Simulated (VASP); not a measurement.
# TaRu (Pm-3m) in VASP: a series of runs

TaRu is run at these levels: r2SCAN; tasks: single point.

Everything below comes from runs of VASP 6.6.1. Logs are shortened: lines on timing, memory, paths and dates and some standing lists are left out, and cuts for length are marked.

## (1) The cell of the first run

The structure is cubic, space group Pm-3m (No. 221). The conventional cell has a = 3.187 Å, b = 3.187 Å, c = 3.187 Å, α = 90.00°, β = 90.00°, γ = 90.00°. Within 3.6 Å of Ta (site symmetry m-3m) lie 8 Ru at 2.76 Å and 6 Ta at 3.19 Å. Within 3.6 Å of Ru (site symmetry m-3m) lie 8 Ta at 2.76 Å and 6 Ru at 3.19 Å.

## (2) Single point, r2SCAN

Input file POSCAR:

```
TaRu
1.0
    3.1870000000      0.0000000000      0.0000000000
    0.0000000000      3.1870000000      0.0000000000
    0.0000000000      0.0000000000      3.1870000000
Ta Ru
1 1
Direct
    0.5000000000      0.5000000000      0.5000000000
    0.0000000000      0.0000000000      0.0000000000
```

Input file INCAR.step1:

```
SYSTEM = TaRu
  PREC = Accurate
  ENCUT = 550
  ISMEAR = 0
  SIGMA = 0.1
  LREAL = .FALSE.
  LASPH = .TRUE.
  NELM = 120
  NBANDS = 20
  GGA = PE
  ALGO = Normal
  EDIFF = 1E-5
  LWAVE = .TRUE.
  LCHARG = .FALSE.
  GGA_COMPAT = .FALSE.
```

Input file INCAR.step2:

```
SYSTEM = TaRu
  PREC = Accurate
  ENCUT = 550
  EDIFF = 1E-6
  ISMEAR = 0
  SIGMA = 0.1
  LREAL = .FALSE.
  LASPH = .TRUE.
  NELM = 120
  ALGO = Normal
  ISIF = 2
  LWAVE = .FALSE.
  LCHARG = .FALSE.
  METAGGA = R2SCAN
  LMIXTAU = .TRUE.
  NBANDS = 20
  ISTART = 1
  GGA_COMPAT = .FALSE.
```

Input file KPOINTS:

```
Automatic mesh
0
Gamma
  8 8 8
  0.5 0.5 0.5
```

Potentials or basis: VASP PAW PBE potentials, release 64 (Ta_pv, Ru_pv).

Launch:

```sh
> cat potpaw_PBE.64/Ta_pv/POTCAR potpaw_PBE.64/Ru_pv/POTCAR > POTCAR
> cp INCAR.step1 INCAR
> mpirun -np 1 vasp_std > vasp.out
> cp INCAR.step2 INCAR
> mpirun -np 1 vasp_std > vasp.out
```

OUTCAR:

```text
SYSTEM = TaRu
   PREC = Accurate
   ENCUT = 550
   EDIFF = 1E-6
   ISMEAR = 0
   LREAL = .FALSE.
   LASPH = .TRUE.
   NELM = 120
   ISIF = 2
   METAGGA = R2SCAN
   ISTART = 1

 ion  position               nearest neighbor table
   1  0.500  0.500  0.500-   2 2.76   2 2.76   2 2.76   2 2.76   2 2.76   2 2.76   2 2.76   2 2.76

   2  0.000  0.000  0.000-   1 2.76   1 2.76   1 2.76   1 2.76   1 2.76   1 2.76   1 2.76   1 2.76

  LATTYP: Found a simple cubic cell.
 ALAT       =     3.1870000000

  Lattice vectors:

 A1 = (   3.1870000000,   0.0000000000,   0.0000000000)
 A2 = (   0.0000000000,   3.1870000000,   0.0000000000)
 A3 = (   0.0000000000,   0.0000000000,   3.1870000000)

Analysis of symmetry for initial positions (statically):
=====================================================================
 Subroutine PRICEL returns:
 Original cell was already a primitive cell.

 Routine SETGRP: Setting up the symmetry group for a
 simple cubic supercell.

 Subroutine GETGRP returns: Found 48 space group operations
 (whereof 48 operations were pure point group operations)
 out of a pool of 48 trial point group operations.

The static configuration has the point symmetry O_h .

Analysis of symmetry for dynamics (positions and initial velocities):
=====================================================================
 Subroutine PRICEL returns:
 Original cell was already a primitive cell.

 Routine SETGRP: Setting up the symmetry group for a
 simple cubic supercell.

 Subroutine GETGRP returns: Found 48 space group operations
 (whereof 48 operations were pure point group operations)
 out of a pool of 48 trial point group operations.

The dynamic configuration has the point symmetry O_h .

 Subroutine INISYM returns: Found 48 space group operations
 (whereof 48 operations are pure point group operations),
 and found     1 'primitive' translations

----------------------------------------------------------------------------------------

                                     Primitive cell

  volume of cell :      32.3703

  direct lattice vectors                    reciprocal lattice vectors
     3.187000000  0.000000000  0.000000000     0.313774710  0.000000000  0.000000000
     0.000000000  3.187000000  0.000000000     0.000000000  0.313774710  0.000000000
     0.000000000  0.000000000  3.187000000     0.000000000  0.000000000  0.313774710

[... 73 lines left out ...]
   LNONCOLLINEAR =      F non collinear calculations
   LSORBIT =      F    spin-orbit coupling
   LASPH  =      T    aspherical Exc in radial PAW
   ENCUT  =  550.0 eV  40.42 Ry    6.36 a.u.   6.09  6.09  6.09*2*pi/ulx,y,z
   NELM   =    120;   NELMIN=  2; NELMDL=  0     # of ELM steps
   EDIFF  = 0.1E-05   stopping-criterion for ELM
   LREAL  =      F    real-space projection
   EDIFFG = 0.1E-04   stopping-criterion for IOM
   NSW    =      0    number of steps for IOM
   IBRION =     -1    ionic relax: 0-MD 1-quasi-New 2-CG
   NFREE  =      0    steps in history (QN), initial steepest desc. (CG)
   ISIF   =      2    stress and relaxation
   ISYM   =      2    0-nonsym 1-usesym 2-fastsym
   POTIM  = 0.5000    time-step for ionic-motion
   TEBEG  =    0.0;   TEEND  =   0.0 temperature during run
   PSTRESS=    0.0 pullay stress
   NELECT =      25.0000    total number of electrons
   NUPDOWN=      -1.0000    fix difference up-down
   EMIN   =  10.00;   EMAX   =-10.00  energy-range for DOS
   EFERMI =   0.00;   METHOD = LEGACY
   ISMEAR =     0;   SIGMA  =   0.10  broadening in eV -4-tet -1-fermi 0-gaus
   EFERMI_NEDOS =   21; number of points for ismear=-14 and -15
   IALGO  =     38    algorithm
   IMIX   =      4    mixing-type and parameters
     AMIX     =   0.40;   BMIX     =  1.00
     AMIX_MAG =   1.60;   BMIX_MAG =  1.00
  volume/ion in A,a.u.               =      16.19       109.22
  Fermi-wavevector in a.u.,A,eV,Ry     =   1.502010  2.838387 30.695199  2.256033
  Thomas-Fermi vector in A             =   2.613306
   LORBIT       =      0    0 simple, 1 ext, 2 COOP (PROOUT), +10 PAW based schemes
   METAGGA = R2SCAN    functional components
   LHFCALC =     F    Hartree Fock is set to
   AEXX    =    0.0000 exact exchange contribution
   IVDW    =     0    specifies the selected vdW correction
   LEPSILON=     F    determine dielectric tensor
   LRPA    =     F    only Hartree local field effects (RPA)
 non-spin polarized calculation
 Gauss-broadening in eV      SIGMA  =   0.10
  energy-cutoff  :      550.00
  volume of cell :       32.37
 maximum number of plane-waves:       961
   NGX = 13   NGY = 13   NGZ = 13

 number of electron      24.9999993 magnetization

 Free energy of the ion-electron system (eV)
  ---------------------------------------------------
  ext. energy  EPLUGINS =         0.00000000
  ---------------------------------------------------
  free energy    TOTEN  =       -74.61438185 eV

  energy without entropy =      -74.59703582  energy(sigma->0) =      -74.60570884

 E-fermi :   9.2998     XC(G=0): -14.3361

 val. band max:        9.2933847546   @ k =   0.4375   0.1875   0.0625
 cond. band min:       9.4201757310   @ k =   0.4375   0.4375   0.3125
 fundamental gap:      0.1267909764
 Fermi energy:         9.2998155466

 k-point     1 :       0.0625    0.0625    0.0625
  band No.  band energies     occupation
      1     -35.3771      2.00000
      2     -35.3771      2.00000
      3     -35.3741      2.00000
      4     -27.1283      2.00000
      5     -27.1195      2.00000
      6     -27.1195      2.00000
[... 449 lines left out ...]
     19      17.6724      0.00000
     20      18.9369      0.00000

------------------------ aborting loop because EDIFF is reached ----------------------------------------

  FORCE on cell =-STRESS in cart. coord.  units (eV):
  Direction    XX          YY          ZZ          XY          YZ          ZX
  --------------------------------------------------------------------------------------
  -------------------------------------------------------------------------------------
  Total       -1.4000026     -1.4000026     -1.4000026      0.0000000      0.0000000     -0.0000000
  in kB      -69.2936198    -69.2936198    -69.2936198      0.0000000      0.0000000     -0.0000000
  external PRESSURE =     -69.2936198 kB  Pullay stress =       0.0000000 kB

 VOLUME and BASIS-vectors are now :
 -----------------------------------------------------------------------------
  energy-cutoff  :      550.00
  volume of cell :       32.37
      direct lattice vectors                 reciprocal lattice vectors
     3.187000000  0.000000000  0.000000000     0.313774710  0.000000000  0.000000000
     0.000000000  3.187000000  0.000000000     0.000000000  0.313774710  0.000000000
     0.000000000  0.000000000  3.187000000     0.000000000  0.000000000  0.313774710

 POSITION                                       TOTAL-FORCE (eV/Angst)
 -----------------------------------------------------------------------------------
      1.59350      1.59350      1.59350         0.000000      0.000000      0.000000
      0.00000      0.00000      0.00000         0.000000      0.000000      0.000000
 -----------------------------------------------------------------------------------
    total drift:                                0.000000      0.000000     -0.000000

  FREE ENERGIE OF THE ION-ELECTRON SYSTEM (eV)
  ---------------------------------------------------
  free  energy   TOTEN  =       -74.6143818510 eV

  energy  without entropy=      -74.5970358221  energy(sigma->0) =      -74.60570884
```

OUTCAR.step1:

```text
SYSTEM = TaRu
   PREC = Accurate
   ENCUT = 550
   ISMEAR = 0
   LREAL = .FALSE.
   LASPH = .TRUE.
[... 675 lines left out ...]
      1.59350      1.59350      1.59350         0.000000      0.000000      0.000000
      0.00000      0.00000      0.00000         0.000000      0.000000      0.000000
 -----------------------------------------------------------------------------------
    total drift:                                0.000000      0.000000     -0.000000

  FREE ENERGIE OF THE ION-ELECTRON SYSTEM (eV)
  ---------------------------------------------------
  free  energy   TOTEN  =       -21.5888195319 eV

  energy  without entropy=      -21.5703392294  energy(sigma->0) =      -21.57957938
```

Wall time 28 s (1 thread of Intel Xeon 8481C, shared host); peak memory 0.15 GiB.

What came out:

```
Free energy            : -74.6144 eV
Pressure               : -6.9 GPa
Band gap on the k mesh : zero (an odd number of electrons rules out a gap without spin polarisation)
```

Caveat: the cell stands under tension; an empty level that is flat over the whole mesh can mark a ghost state of the potentials, or a narrow d or f band; the PAW data sets were made with another functional, which shifts forces and pressure a little; spin-orbit coupling is left out, which moves the levels of the heavy elements.

## (3) Single point, r2SCAN

POSCAR is that of step 2.

Input file INCAR.step1:

```
PREC     = Accurate       # precision mode
ENCUT    = 550            # plane-wave cutoff, eV
ISMEAR   = 0              # smearing method
SIGMA    = 0.1            # smearing width, eV
LREAL    = F              # projectors in reciprocal space
LASPH    = T              # aspherical terms in the spheres
NELM     = 120            # most SCF steps
NBANDS   = 20             # bands
GGA      = PE             # functional
ALGO     = Normal         # electronic algorithm
EDIFF    = 1E-5           # SCF threshold, eV
LWAVE    = T              # write WAVECAR
LCHARG   = F              # write CHGCAR
GGA_COMPAT= F
```

Input file INCAR.step2:

```
PREC     = Accurate       # precision mode
ENCUT    = 550            # plane-wave cutoff, eV
EDIFF    = 1E-6           # SCF threshold, eV
ISMEAR   = 0              # smearing method
SIGMA    = 0.1            # smearing width, eV
LREAL    = F              # projectors in reciprocal space
LASPH    = T              # aspherical terms in the spheres
NELM     = 120            # most SCF steps
ALGO     = Normal         # electronic algorithm
ISIF     = 2              # what is computed and relaxed
LWAVE    = F              # write WAVECAR
LCHARG   = F              # write CHGCAR
METAGGA  = R2SCAN         # meta-GGA
LMIXTAU  = T            
NBANDS   = 20             # bands
ISTART   = 1            
GGA_COMPAT= F
```

Input file KPOINTS:

```
Automatic mesh
0
Gamma
  12 12 12
  0.5 0.5 0.5
```

Potentials or basis: VASP PAW PBE potentials, release 64 (Ta_pv, Ru_pv).

Launch:

```sh
> cat potpaw_PBE.64/Ta_pv/POTCAR potpaw_PBE.64/Ru_pv/POTCAR > POTCAR
> cp INCAR.step1 INCAR
> mpirun -np 1 vasp_std > vasp.out
> cp INCAR.step2 INCAR
> mpirun -np 1 vasp_std > vasp.out
```

It took 70 s on 1 thread of Intel Xeon 8481C, shared host; peak memory 0.17 GiB.

Results (log left out):

```yaml
Free_energy: -74.6151 eV
Pressure: -6.8 GPa
Band_gap_on_the_k_mesh: zero (an odd number of electrons rules out a gap without spin polarisation)
```

Levels at points of the mesh, in eV from the Fermi level:
| k point | band 10 | band 11 | band 12 | band 13 | band 14 | band 15 |
| --- | --- | --- | --- | --- | --- | --- |
| (0.04, 0.04, 0.04) | -2.60 | -2.60 | -2.48 | 0.99 | 0.99 | 3.47 |

Caveat: the cell stands under tension; the PAW data sets were made with another functional, which shifts forces and pressure a little; spin-orbit coupling is left out, which moves the levels of the heavy elements.

The gap in the log of VASP goes by the Fermi energy; the results here count the filled bands.